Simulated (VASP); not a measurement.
# AlGa3P4: convergence with the plane-wave cutoff and SCF threshold, part 4 of 4

How sensitive are energy, pressure and forces of AlGa3P4 to the plane-wave cutoff and SCF threshold? The atoms are off their equilibrium sites, so that forces can be compared too. The series runs use r2SCAN, on a cell relaxed with PBE. The cell is invented: it takes the structure of a Materials Project entry for AlGa3N4 (space group 215 there), with some of its atoms replaced by other elements, volume scaled by an estimate. It may not be a known or stable phase.

VASP 6.6.1, plane waves and PAW; the level of theory is named at each step.

Still holding for the runs below: Spin-orbit coupling is off here; it would split degenerate levels.

So far. Step 11 (Plane-wave cutoff: ENCUT = 570): Against the run before the energy moves by -0.65 meV an atom and the pressure by +0.04 GPa, after 13 cycles in 7.2 min.

### 13. SCF threshold: EDIFF = 0.01

This step: r2SCAN; plane waves and PAW (Ga_d, P, Al); invented cell (VASP 6.6.1).

EDIFF stops the electronic loop; forces need it tighter than energies do.

File INCAR:

```
SYSTEM = AlGa3P4
PREC = Accurate
ENCUT = 400
EDIFF = 0.01
NELM = 100
ISMEAR = -1
SIGMA = 0.05
LREAL = .FALSE.
ALGO = Normal
METAGGA = R2SCAN
LASPH = .TRUE.
NBANDS = 39
LORBIT = 11
LWAVE = .FALSE.
LCHARG = .FALSE.
KPAR = 4
ISIF = 2
```

File POSCAR:

```
AlGa3P4
1.0
    5.5009048488      0.0000000000      0.0000000000
    0.0000000000      5.5009048488      0.0000000000
    0.0000000000      0.0000000000      5.5009048488
Ga P Al
3 4 1
Direct
    0.5029580000      0.4979510000      0.0036300000
    0.5096220000     -0.0042190000      0.5020810000
    0.0007460000      0.4980350000      0.4916470000
    0.7419380000      0.7534500000      0.2497270000
    0.7469530000      0.2458930000      0.7491650000
    0.2510200000      0.7521330000      0.7506290000
    0.2439490000      0.2429650000      0.2469930000
   -0.0034280000     -0.0016960000      0.0078940000
```

File KPOINTS:

```
Automatic mesh
0
Gamma
5 5 5
0 0 0
```

PAW data sets: Ga_d, P and Al (PBE family, release 64).

Started as:

```sh
mpirun -np 4 vasp_std
```

Log:

```text
[... set-up lines as in an earlier step ...]
 entering main loop
       N       E                     dE             d eps       ncg     rms          rms(c)
DAV:   1     0.421347500562E+03    0.42135E+03   -0.24490E+04  5133   0.182E+03
DAV:   2    -0.223482679829E+02   -0.44370E+03   -0.42550E+03  5534   0.498E+02
DAV:   3    -0.863300541810E+02   -0.63982E+02   -0.62039E+02  5700   0.144E+02
DAV:   4    -0.896663883940E+02   -0.33363E+01   -0.33177E+01  6493   0.354E+01
DAV:   5    -0.897510237351E+02   -0.84635E-01   -0.84542E-01  6914   0.529E+00    0.993E+00
DAV:   6    -0.814333753574E+02    0.83176E+01   -0.27662E+00  7172   0.199E+01    0.663E+00
DAV:   7    -0.814315098624E+02    0.18655E-02   -0.12206E+00  5749   0.560E+00    0.291E+00
DAV:   8    -0.814491124813E+02   -0.17603E-01   -0.52353E-02  5951   0.179E+00    0.101E+00
DAV:   9    -0.814481884453E+02    0.92404E-03   -0.14649E-02  3690   0.129E+00
   1 F= -.81448188E+02 E0= -.81448188E+02  d E =-.220288E-08
```

Elapsed: 1.9 min, on 4 MPI ranks of Intel Xeon Platinum 8488C (Sapphire Rapids), shared host; peak memory 1.4 GiB.

Parts of OUTCAR (step 13):

```text
   NELECT =      62.0000    total number of electrons

 E-fermi :   5.1182

 k-point     1 :       0.0000    0.0000    0.0000
  band No.  band energies     occupation
    ...
     27       1.6809      2.00000
     28       1.7006      2.00000
     29       4.0594      2.00000
     30       4.1745      2.00000
     31       4.2824      2.00000
     32       5.9565      0.00000
     33       6.1035      0.00000
     34       6.1518      0.00000
     35       6.2584      0.00000
     36       6.3232      0.00000
    ...

  Total       -2.9089901     -2.9333014     -2.9104988      0.3867428      0.9946427     -0.1252143
  in kB      -27.9995099    -28.2335104    -28.0140316      3.7224637      9.5736004     -1.2052087
  external PRESSURE =     -28.0823507 kB  Pullay stress =       0.0000000 kB

 POSITION                                       TOTAL-FORCE (eV/Angst)
 -----------------------------------------------------------------------------------
      2.76672      2.73918      0.01997        -0.524789     -0.087090     -0.375847
      2.80338      5.47770      2.76190        -0.848962      0.273975      0.116574
      0.00410      2.73964      2.70450        -0.048041      0.136592      0.460629
      4.08133      4.14466      1.37372         0.521224     -0.508191      0.001449
      4.10892      1.35263      4.12109         0.443557      0.328463      0.150344
      1.38084      4.13741      4.12914        -0.159948     -0.271788      0.033098
      1.34194      1.33653      1.35868         0.624058      0.256170      0.332340
      5.48205      5.49158      0.04342        -0.007098     -0.128132     -0.718586
 -----------------------------------------------------------------------------------
    total drift:                               -0.036534      0.061288     -0.056227

  FREE ENERGIE OF THE ION-ELECTRON SYSTEM (eV)
  ---------------------------------------------------
  free  energy   TOTEN  =       -81.4481884453 eV

  energy  without entropy=      -81.4481884431  energy(sigma->0) =      -81.44818844

[... 7 parts as in an earlier step ...]

[... 10 further parts left out ...]
```

Numbers from this step:

* SCF cycles: 9
* free energy (TOTEN): -81.4482 eV
* Fermi energy: 5.118 eV
* pressure: -2.808 GPa
* gap on the k-mesh: 1.674 eV
* least direct gap on the k-mesh: 1.674 eV

The series starts at -10.1810 eV an atom and -2.81 GPa, after 9 cycles in 1.9 min.

### 14. SCF threshold: EDIFF = 0.001

Edit INCAR of step 13 so:

```diff
@@ -3,3 +3,3 @@
 ENCUT = 400
-EDIFF = 0.01
+EDIFF = 0.001
 NELM = 100
```

POSCAR is that of step 13.

KPOINTS is that of step 13.

Started as:

```sh
mpirun -np 4 vasp_std
```

Log:

```text
[... set-up lines as in an earlier step ...]
 entering main loop
       N       E                     dE             d eps       ncg     rms          rms(c)
[... 7 cycles as in an earlier step ...]
DAV:   8    -0.814493570414E+02   -0.17847E-01   -0.54799E-02  6911   0.179E+00    0.103E+00
DAV:   9    -0.814484940343E+02    0.86301E-03   -0.15041E-02  5754   0.104E+00    0.192E-01
DAV:  10    -0.814484557791E+02    0.38255E-04   -0.15210E-03  3749   0.667E-01
   1 F= -.81448456E+02 E0= -.81448456E+02  d E =-.219475E-08
```

Wall time 2 min (4 MPI ranks); peak memory 1.4 GiB.

From OUTCAR (step 14):

```text
  Total       -1.9464690     -1.9640077     -1.9428972      0.3847562      1.0079322     -0.1279643
  in kB      -18.7350851    -18.9038984    -18.7007059      3.7033416      9.7015136     -1.2316772
  external PRESSURE =     -18.7798965 kB  Pullay stress =       0.0000000 kB

 POSITION                                       TOTAL-FORCE (eV/Angst)
 -----------------------------------------------------------------------------------
      2.76672      2.73918      0.01997        -0.519263     -0.086541     -0.371268
      2.80338      5.47770      2.76190        -0.840297      0.272920      0.116783
      0.00410      2.73964      2.70450        -0.051823      0.133356      0.450705
      4.08133      4.14466      1.37372         0.519235     -0.501297      0.000242
      4.10892      1.35263      4.12109         0.443191      0.324753      0.153211
      1.38084      4.13741      4.12914        -0.161306     -0.266779      0.036426
      1.34194      1.33653      1.35868         0.618456      0.250500      0.329842
      5.48205      5.49158      0.04342        -0.008194     -0.126911     -0.715940
 -----------------------------------------------------------------------------------
    total drift:                               -0.025041      0.057195     -0.063570

  FREE ENERGIE OF THE ION-ELECTRON SYSTEM (eV)
  ---------------------------------------------------
  free  energy   TOTEN  =       -81.4484557791 eV

  energy  without entropy=      -81.4484557769  energy(sigma->0) =      -81.44845578

[... 2 parts as in an earlier step ...]

[... 1 further part left out ...]
[key lines of the parts left out:]
E-fermi :   5.1154
```

Against the run before the energy moves by -0.03 meV an atom and the pressure by +0.93 GPa, after 10 cycles in 2 min.

### 15. SCF threshold: EDIFF = 1E-04

Edit INCAR of step 14 so:

```diff
@@ -3,3 +3,3 @@
 ENCUT = 400
-EDIFF = 0.001
+EDIFF = 1E-04
 NELM = 100
```

POSCAR is that of step 14.

KPOINTS is that of step 14.

Started as:

```sh
mpirun -np 4 vasp_std
```

Log:

```text
[... set-up lines as in an earlier step ...]
 entering main loop
       N       E                     dE             d eps       ncg     rms          rms(c)
[... 8 cycles as in an earlier step ...]
DAV:   9    -0.814484977955E+02    0.85925E-03   -0.15079E-02  5922   0.104E+00    0.192E-01
DAV:  10    -0.814484755577E+02    0.22238E-04   -0.16713E-03  6293   0.654E-01    0.732E-02
DAV:  11    -0.814485107986E+02   -0.35241E-04   -0.18983E-04  4318   0.393E-01
   1 F= -.81448511E+02 E0= -.81448511E+02  d E =-.219187E-08
```

Wall time 2 min (4 MPI ranks); peak memory 1.4 GiB; 7.6 min of CPU time.

From OUTCAR (step 15):

```text
  Total       -2.0101419     -2.0283056     -2.0077849      0.3842083      1.0042624     -0.1270451
  in kB      -19.3479476    -19.5227757    -19.3252605      3.6980683      9.6661915     -1.2228304
  external PRESSURE =     -19.3986613 kB  Pullay stress =       0.0000000 kB

 POSITION                                       TOTAL-FORCE (eV/Angst)
 -----------------------------------------------------------------------------------
      2.76672      2.73918      0.01997        -0.517134     -0.086153     -0.369372
      2.80338      5.47770      2.76190        -0.835230      0.271665      0.116514
      0.00410      2.73964      2.70450        -0.052819      0.133929      0.448045
      4.08133      4.14466      1.37372         0.520950     -0.499122     -0.001281
      4.10892      1.35263      4.12109         0.444858      0.323148      0.155094
      1.38084      4.13741      4.12914        -0.164528     -0.265642      0.038376
      1.34194      1.33653      1.35868         0.613170      0.248800      0.327875
      5.48205      5.49158      0.04342        -0.009268     -0.126625     -0.715251
 -----------------------------------------------------------------------------------
    total drift:                               -0.017212      0.057100     -0.065730

  FREE ENERGIE OF THE ION-ELECTRON SYSTEM (eV)
  ---------------------------------------------------
  free  energy   TOTEN  =       -81.4485107986 eV

  energy  without entropy=      -81.4485107964  energy(sigma->0) =      -81.44851080

[... 2 parts as in an earlier step ...]

[... 1 further part left out ...]
[key lines of the parts left out:]
E-fermi :   5.1167
```

Against the run before the energy moves by -0.01 meV an atom and the pressure by -0.06 GPa, after 11 cycles in 2 min.

### 16. SCF threshold: EDIFF = 1E-05

Edit INCAR of step 15 so:

```diff
@@ -3,3 +3,3 @@
 ENCUT = 400
-EDIFF = 1E-04
+EDIFF = 1E-05
 NELM = 100
```

POSCAR is that of step 15.

KPOINTS is that of step 15.

Started as:

```sh
mpirun -np 4 vasp_std
```

Log:

```text
[... set-up lines as in an earlier step ...]
 entering main loop
       N       E                     dE             d eps       ncg     rms          rms(c)
[... 10 cycles as in an earlier step ...]
DAV:  11    -0.814485130783E+02   -0.37521E-04   -0.21263E-04  6102   0.393E-01    0.321E-02
DAV:  12    -0.814485382402E+02   -0.25162E-04   -0.11081E-04  6241   0.842E-02    0.217E-02
DAV:  13    -0.814485370723E+02    0.11679E-05   -0.64306E-06  3640   0.219E-02
   1 F= -.81448537E+02 E0= -.81448537E+02  d E =-.218155E-08
```

Run time: 3 min. Hardware: 4 MPI ranks; peak memory 1.4 GiB.

OUTCAR, selected parts (step 16):

```text
  Total       -2.1048618     -2.1230300     -2.1018056      0.3838285      1.0039219     -0.1266079
  in kB      -20.2596419    -20.4345145    -20.2302261      3.6944128      9.6629136     -1.2186218
  external PRESSURE =     -20.3081275 kB  Pullay stress =       0.0000000 kB

 POSITION                                       TOTAL-FORCE (eV/Angst)
 -----------------------------------------------------------------------------------
      2.76672      2.73918      0.01997        -0.516929     -0.085502     -0.368840
      2.80338      5.47770      2.76190        -0.832845      0.270656      0.117809
      0.00410      2.73964      2.70450        -0.051377      0.133170      0.445767
      4.08133      4.14466      1.37372         0.521728     -0.497480     -0.002939
      4.10892      1.35263      4.12109         0.444853      0.321986      0.157059
      1.38084      4.13741      4.12914        -0.166194     -0.264179      0.040240
      1.34194      1.33653      1.35868         0.611043      0.247704      0.326068
      5.48205      5.49158      0.04342        -0.010279     -0.126355     -0.715164
 -----------------------------------------------------------------------------------
    total drift:                               -0.010293      0.054640     -0.067167

  FREE ENERGIE OF THE ION-ELECTRON SYSTEM (eV)
  ---------------------------------------------------
  free  energy   TOTEN  =       -81.4485370723 eV

  energy  without entropy=      -81.4485370701  energy(sigma->0) =      -81.44853707

[... 2 parts as in an earlier step ...]

[... 1 further part left out ...]
[key lines of the parts left out:]
E-fermi :   5.1173
```

Against the run before the energy stays within 0.01 meV an atom; the pressure moves by -0.09 GPa, after 13 cycles in 3 min.

### 17. SCF threshold: EDIFF = 1E-06

Edit INCAR of step 16 so:

```diff
@@ -3,3 +3,3 @@
 ENCUT = 400
-EDIFF = 1E-05
+EDIFF = 1E-06
 NELM = 100
```

POSCAR is that of step 16.

KPOINTS is that of step 16.

Started as:

```sh
mpirun -np 4 vasp_std
```

Log:

```text
[... set-up lines as in an earlier step ...]
 entering main loop
       N       E                     dE             d eps       ncg     rms          rms(c)
[... 11 cycles as in an earlier step ...]
DAV:  12    -0.814485382498E+02   -0.25171E-04   -0.11090E-04  6409   0.842E-02    0.218E-02
DAV:  13    -0.814485373225E+02    0.92729E-06   -0.86973E-06  6670   0.217E-02
   1 F= -.81448537E+02 E0= -.81448537E+02  d E =-.218161E-08
```

The job ended after 3.3 min (4 MPI ranks; peak memory 1.4 GiB).

From OUTCAR (step 17):

```text
  Total       -2.1058829     -2.1240905     -2.1029467      0.3838604      1.0038549     -0.1265379
  in kB      -20.2694701    -20.4447215    -20.2412090      3.6947197      9.6622689     -1.2179483
  external PRESSURE =     -20.3184669 kB  Pullay stress =       0.0000000 kB

 POSITION                                       TOTAL-FORCE (eV/Angst)
 -----------------------------------------------------------------------------------
      2.76672      2.73918      0.01997        -0.517020     -0.085422     -0.368815
      2.80338      5.47770      2.76190        -0.832607      0.270600      0.117955
      0.00410      2.73964      2.70450        -0.051232      0.133005      0.445504
      4.08133      4.14466      1.37372         0.521587     -0.497480     -0.002838
      4.10892      1.35263      4.12109         0.444761      0.322049      0.157005
      1.38084      4.13741      4.12914        -0.166224     -0.264196      0.040177
      1.34194      1.33653      1.35868         0.611024      0.247754      0.326172
      5.48205      5.49158      0.04342        -0.010289     -0.126310     -0.715160
 -----------------------------------------------------------------------------------
    total drift:                               -0.009766      0.054510     -0.067310

  FREE ENERGIE OF THE ION-ELECTRON SYSTEM (eV)
  ---------------------------------------------------
  free  energy   TOTEN  =       -81.4485373225 eV

  energy  without entropy=      -81.4485373203  energy(sigma->0) =      -81.44853732

[... 2 parts as in an earlier step ...]

[... 1 further part left out ...]
[key lines of the parts left out:]
E-fermi :   5.1173
```

Against the run before the energy stays within 0.01 meV an atom and the pressure within 0.01 GPa, after 13 cycles in 3.3 min.

### 18. SCF threshold: EDIFF = 1E-08

Edit INCAR of step 17 so:

```diff
@@ -3,3 +3,3 @@
 ENCUT = 400
-EDIFF = 1E-06
+EDIFF = 1E-08
 NELM = 100
```

POSCAR is that of step 17.

KPOINTS is that of step 17.

Started as:

```sh
mpirun -np 4 vasp_std
```

Log:

```text
[... set-up lines as in an earlier step ...]
 entering main loop
       N       E                     dE             d eps       ncg     rms          rms(c)
[... 12 cycles as in an earlier step ...]
DAV:  13    -0.814485373276E+02    0.92221E-06   -0.87482E-06  7022   0.217E-02    0.880E-03
DAV:  14    -0.814485365909E+02    0.73663E-06   -0.77205E-07  6821   0.279E-02    0.368E-03
DAV:  15    -0.814485376312E+02   -0.10402E-05   -0.27887E-07  6099   0.501E-03    0.196E-03
DAV:  16    -0.814485378284E+02   -0.19727E-06   -0.63985E-08  5866   0.462E-03    0.105E-03
DAV:  17    -0.814485378715E+02   -0.43045E-07   -0.12172E-08  3732   0.293E-03    0.416E-04
DAV:  18    -0.814485379500E+02   -0.78519E-07   -0.47655E-09  3598   0.112E-03    0.228E-04
DAV:  19    -0.814485379846E+02   -0.34595E-07   -0.30368E-09  3619   0.947E-04    0.786E-05
DAV:  20    -0.814485379923E+02   -0.76689E-08   -0.11233E-09  3619   0.475E-04
   1 F= -.81448538E+02 E0= -.81448538E+02  d E =-.218025E-08
```

Run time: 4.2 min. Hardware: 4 MPI ranks; peak memory 1.4 GiB; 16 min of CPU time.

Parts of OUTCAR (step 18):

```text
  Total       -2.0817805     -2.0998248     -2.0787627      0.3839374      1.0034436     -0.1265447
  in kB      -20.0374806    -20.2111598    -20.0084345      3.6954606      9.6583102     -1.2180141
  external PRESSURE =     -20.0856916 kB  Pullay stress =       0.0000000 kB

 POSITION                                       TOTAL-FORCE (eV/Angst)
 -----------------------------------------------------------------------------------
      2.76672      2.73918      0.01997        -0.516984     -0.085344     -0.368842
      2.80338      5.47770      2.76190        -0.832584      0.270501      0.117929
      0.00410      2.73964      2.70450        -0.051276      0.133026      0.445622
      4.08133      4.14466      1.37372         0.521525     -0.497558     -0.002706
      4.10892      1.35263      4.12109         0.444746      0.322124      0.156839
      1.38084      4.13741      4.12914        -0.166246     -0.264247      0.040010
      1.34194      1.33653      1.35868         0.611057      0.247795      0.326324
      5.48205      5.49158      0.04342        -0.010239     -0.126298     -0.715175
 -----------------------------------------------------------------------------------
    total drift:                               -0.009862      0.054641     -0.067202

  FREE ENERGIE OF THE ION-ELECTRON SYSTEM (eV)
  ---------------------------------------------------
  free  energy   TOTEN  =       -81.4485379923 eV

  energy  without entropy=      -81.4485379901  energy(sigma->0) =      -81.44853799

[... 2 parts as in an earlier step ...]

[... 1 further part left out ...]
[key lines of the parts left out:]
E-fermi :   5.1173
```

Against the run before the energy stays within 0.01 meV an atom; the pressure moves by +0.02 GPa, after 20 cycles in 4.2 min.

### 19. The SCF threshold series as a table

This step: convergence of r2SCAN results with the threshold; plane waves and PAW; invented cell (VASP 6.6.1).

This step runs nothing: it gathers the runs above.

Differences are taken from the run with EDIFF = 1E-08. Results of the series, by row:

```
      setting     status  energy less the reference (meV/atom)  pressure (GPa)  largest force difference (meV/Å)  gap (eV)  SCF cycles  wall time (s)
 EDIFF = 0.01  converged                               0.04369          -2.808                             16.38     1.674           9            114
EDIFF = 0.001  converged                               0.01028          -1.878                             7.713     1.674          10            118
EDIFF = 1E-04  converged                              0.003399           -1.94                             2.646     1.675          11            122
EDIFF = 1E-05  converged                               1.15e-4          -2.031                             0.261     1.675          13          182.1
EDIFF = 1E-06  converged                               8.38e-5          -2.032                             0.167     1.675          13          198.1
EDIFF = 1E-08  converged                                     0          -2.009                                 0     1.675          20          254.1
```

### 20. Summary of results

```yaml
plane_wave_cutoff_from_which_the_energy_stays_within_10_mev_atom_of_the_reference: ENCUT = 280
plane_wave_cutoff_from_which_the_energy_stays_within_1_mev_atom_of_the_reference: ENCUT = 450
plane_wave_cutoff_from_which_the_pressure_stays_within_0p2_gpa_of_the_reference: ENCUT = 330
spread_of_the_pressure_over_the_plane_wave_cutoff: 79.5 GPa
spread_of_the_energy_over_the_plane_wave_cutoff: 997 meV/atom
scf_threshold_from_which_the_energy_stays_within_10_mev_atom_of_the_reference: EDIFF = 0.01
scf_threshold_from_which_the_energy_stays_within_1_mev_atom_of_the_reference: EDIFF = 0.01
scf_threshold_from_which_the_pressure_stays_within_0p2_gpa_of_the_reference: EDIFF = 0.001
spread_of_the_pressure_over_the_scf_threshold: 0.930 GPa
spread_of_the_energy_over_the_scf_threshold: 0.0437 meV/atom
```

In words: From ENCUT = 450 on, the energy stays within 1 meV an atom of the reference, at 70 % of its time. The pressure holds within 0.2 GPa from ENCUT = 330 on. These cutoffs are 0.6 to 2 times the default of the data sets, about 280 eV; at the default the run is off by +4.4 meV an atom, -0.63 GPa, 30.8 meV/Å in forces, and at 1.3 times by +1.4 meV an atom, -0.15 GPa, 22.2 meV/Å in forces. Energy differences between like cells converge faster than these totals. From EDIFF = 0.01 on, the energy stays within 1 meV an atom of the reference, at 45 % of its time. The pressure holds within 0.2 GPa from EDIFF = 0.001 on. The loosest stop saves 11 of 20 cycles and costs +0.0 meV an atom, -0.80 GPa, 16.4 meV/Å in forces. Differences are taken from the run with ENCUT = 570, which is itself not the exact limit. The runs at ENCUT = 170; ENCUT = 210; ENCUT = 250 are over 30 meV an atom or 2 GPa off and describe the material poorly.

[Lines on the potential files, build, host, timing and source positions are cut from VASP's logs without a mark.]

[Logs are printed without paths, hosts, clocks, repeated set-up lines and the standing remarks that a program may print on its own settings, such as how far it seeks lower states.]

[Hosts, paths, dates, database ids (printed as entryN), source tags and the programs' standing remarks are cut or masked in the printed files.]

[A measured line is paired with the nearest computed mode of its activity, which favours agreement.]

[In band tables of VASP the shares of atoms and orbitals are scaled to a sum of 1 inside the atoms' spheres.]
